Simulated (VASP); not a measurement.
# Ca3PbO (P4/mmm) in VASP: further runs, part 2 of 2

VASP 6.6.1. Earlier steps stand in the parts before.

### 4 Single point, PBEsol (strain +0.030 along x and y, +0.000 along z)

The input, INCAR:

```
  PREC = Accurate
  ENCUT = 520
  EDIFF = 1E-6
  ISMEAR = 0
  SIGMA = 0.15
  LREAL = F
  LASPH = T
  NELM = 60
  ALGO = Normal
  ISIF = 2
  LWAVE = F
  LCHARG = F
  GGA = PS
  NBANDS = 33
```

The input, KPOINTS:

```
Automatic mesh
0
Gamma
  10 10 10
```

The input, POSCAR:

```
Ca3PbO
1.0
    4.9924100000      0.0000000000      0.0000000000
    0.0000000000      4.9924100000      0.0000000000
    0.0000000000      0.0000000000      4.8470000000
Ca Pb O
3 1 1
Direct
    0.0000000000      0.5000000000      0.5000000000
    0.5000000000      0.0000000000      0.5000000000
    0.5000000000      0.5000000000      0.0000000000
    0.0000000000      0.0000000000      0.0000000000
    0.5000000000      0.5000000000      0.5000000000
```

Potentials or basis: VASP PAW PBE potentials, release 64 (Ca_sv, Pb_d, O).

On the command line:

```
cat potpaw_PBE.64/Ca_sv/POTCAR potpaw_PBE.64/Pb_d/POTCAR potpaw_PBE.64/O/POTCAR > POTCAR
mpirun -np 1 vasp_std > vasp.out
```

OUTCAR:

```text
PREC = Accurate
   ENCUT = 520
   EDIFF = 1E-6
   ISMEAR = 0
   LREAL = F
   LASPH = T
   NELM = 60
   ISIF = 2
   GGA = PS

 ion  position               nearest neighbor table
   1  0.000  0.500  0.500-   5 2.50   5 2.50   4 3.48   4 3.48   4 3.48   4 3.48
   2  0.500  0.000  0.500-   5 2.50   5 2.50   4 3.48   4 3.48   4 3.48   4 3.48
   3  0.500  0.500  0.000-   5 2.42   5 2.42   4 3.53   4 3.53   4 3.53   4 3.53
   4  0.000  0.000  0.000-   1 3.48   2 3.48   1 3.48   2 3.48   1 3.48   1 3.48   2 3.48   2 3.48
                             3 3.53   3 3.53   3 3.53   3 3.53
   5  0.500  0.500  0.500-   3 2.42   3 2.42   1 2.50   2 2.50   2 2.50   1 2.50

  LATTYP: Found a simple tetragonal cell.
 ALAT       =     4.9924100000
 C/A-ratio  =     0.9708737864

  Lattice vectors:

 A1 = (   4.9924100000,   0.0000000000,   0.0000000000)
 A2 = (   0.0000000000,   4.9924100000,   0.0000000000)
 A3 = (   0.0000000000,   0.0000000000,   4.8470000000)

Analysis of symmetry for initial positions (statically):
=====================================================================
 Subroutine PRICEL returns:
[... 181 lines left out ...]
 cond. band min:       4.7485430759   @ k =   0.0000   0.0000   0.1000
 fundamental gap:      0.0078770402
 Fermi energy:         4.7485097951

 k-point     1 :       0.0000    0.0000    0.0000
  band No.  band energies     occupation
      1     -36.6775      2.00000
      2     -36.6257      2.00000
      3     -36.5857      2.00000
      4     -17.9246      2.00000
      5     -17.9246      2.00000
      6     -17.9125      2.00000
[... 853 lines left out ...]
     32       7.9320      0.00000
     33       8.4264      0.00000

 [... further k-points ...]

------------------------ aborting loop because EDIFF is reached ----------------------------------------

  FORCE on cell =-STRESS in cart. coord.  units (eV):
  Direction    XX          YY          ZZ          XY          YZ          ZX
  --------------------------------------------------------------------------------------
  -------------------------------------------------------------------------------------
  Total       -3.4644696     -3.4644696     -2.0946191      0.0000000      0.0000000      0.0000000
  in kB      -45.9466477    -45.9466477    -27.7793531      0.0000000      0.0000000      0.0000000
  external PRESSURE =     -39.8908828 kB  Pullay stress =       0.0000000 kB

 VOLUME and BASIS-vectors are now :
 -----------------------------------------------------------------------------
  energy-cutoff  :      520.00
  volume of cell :      120.81
      direct lattice vectors                 reciprocal lattice vectors
     4.992410000  0.000000000  0.000000000     0.200304062  0.000000000  0.000000000
     0.000000000  4.992410000  0.000000000     0.000000000  0.200304062  0.000000000
     0.000000000  0.000000000  4.847000000     0.000000000  0.000000000  0.206313183

 POSITION                                       TOTAL-FORCE (eV/Angst)
 -----------------------------------------------------------------------------------
      0.00000      2.49620      2.42350         0.000000      0.000000      0.000000
      2.49620      0.00000      2.42350         0.000000      0.000000      0.000000
      2.49620      2.49620      0.00000         0.000000      0.000000      0.000000
      0.00000      0.00000      0.00000         0.000000      0.000000      0.000000
      2.49620      2.49620      2.42350         0.000000      0.000000      0.000000
 -----------------------------------------------------------------------------------
    total drift:                               -0.000000      0.000000     -0.000000

  FREE ENERGIE OF THE ION-ELECTRON SYSTEM (eV)
  ---------------------------------------------------
  free  energy   TOTEN  =       -23.6052046473 eV

  energy  without entropy=      -23.6035298995  energy(sigma->0) =      -23.60436727
```

OSZICAR:

```text
N       E                     dE             d eps       ncg     rms          rms(c)
DAV:   1     0.581241180129E+03    0.58124E+03   -0.24467E+04  8316   0.156E+03
DAV:   2     0.300595366259E+02   -0.55118E+03   -0.53454E+03  8594   0.464E+02
DAV:   3    -0.223661343926E+02   -0.52426E+02   -0.51807E+02 13444   0.136E+02
DAV:   4    -0.254265336891E+02   -0.30604E+01   -0.30330E+01 12735   0.293E+01
DAV:   5    -0.256537924103E+02   -0.22726E+00   -0.22709E+00 13712   0.667E+00    0.975E+00
DAV:   6    -0.237273106535E+02    0.19265E+01   -0.12137E+01 11825   0.151E+01    0.494E+00
DAV:   7    -0.236493573127E+02    0.77953E-01   -0.13123E+00 10905   0.550E+00    0.259E+00
DAV:   8    -0.236089197748E+02    0.40438E-01   -0.23326E-01 10366   0.312E+00    0.579E-01
DAV:   9    -0.236045940976E+02    0.43257E-02   -0.58299E-02 13483   0.995E-01    0.215E-01
DAV:  10    -0.236050929770E+02   -0.49888E-03   -0.78497E-03 11609   0.426E-01    0.560E-02
DAV:  11    -0.236052848466E+02   -0.19187E-03   -0.85175E-04 11727   0.155E-01    0.696E-02
DAV:  12    -0.236052013072E+02    0.83539E-04   -0.49773E-04 10980   0.805E-02    0.655E-03
DAV:  13    -0.236052042799E+02   -0.29727E-05   -0.28925E-05 11781   0.285E-02    0.268E-03
DAV:  14    -0.236052046473E+02   -0.36742E-06   -0.30402E-06  9523   0.710E-03
   1 F= -.23605205E+02 E0= -.23604367E+02  d E =-.167475E-02
```

It took 11 min on 1 thread of Intel Xeon 8259CL, shared host; peak memory 0.57 GiB.

What came out:

```yaml
Free_energy: -23.6052 eV
Pressure: -4.0 GPa
Band_gap_on_the_k_mesh: 0.01 eV (least direct gap 0.06 eV)
```

Stress tensor (GPa, compression positive):
```
-4.59  0.00  0.00
 0.00 -4.59  0.00
 0.00  0.00 -2.78
```

Caveat: the cell differs from its parent crystal (strain +0.030 along x and y, +0.000 along z); the cell stands under tension; the smearing spreads over this small gap; the PAW data sets were made with another functional, which shifts forces and pressure a little; spin-orbit coupling is left out, which moves the levels of the heavy elements. A k mesh can miss the band edges.

### 5 Summary

| cell | gap on the mesh (eV) | pressure (GPa) |
| --- | --- | --- |
| a = 4.847, b = 4.847, c = 4.992 Å, 5 atoms | none | -2.8 |
| a = 4.920, b = 4.920, c = 4.847 Å, 5 atoms | none | -2.8 |
| a = 4.992, b = 4.992, c = 4.847 Å, 5 atoms | 0.01 | -4.0 |

Alike in all rows: task single point; level PBEsol; potentials or basis VASP PAW PBE potentials, release 64 (Ca_sv, Pb_d, O); no spin polarisation; k mesh 10 × 10 × 10; cutoff (eV) 520; smearing gaussian 0.15 eV.

Caveats: the PAW data sets were made with another functional, which shifts forces and pressure a little; spin-orbit coupling is left out, which moves the levels of the heavy elements; semilocal functionals underestimate gaps, and a narrow one can read as zero (at least some runs); the cell stands under tension (at least some runs); the smearing spreads over this small gap (at least some runs).

Total energies depend on the potentials used, so only differences within one code and one set of settings carry meaning.

The gap in the log of VASP goes by the Fermi energy; the results here count the filled bands.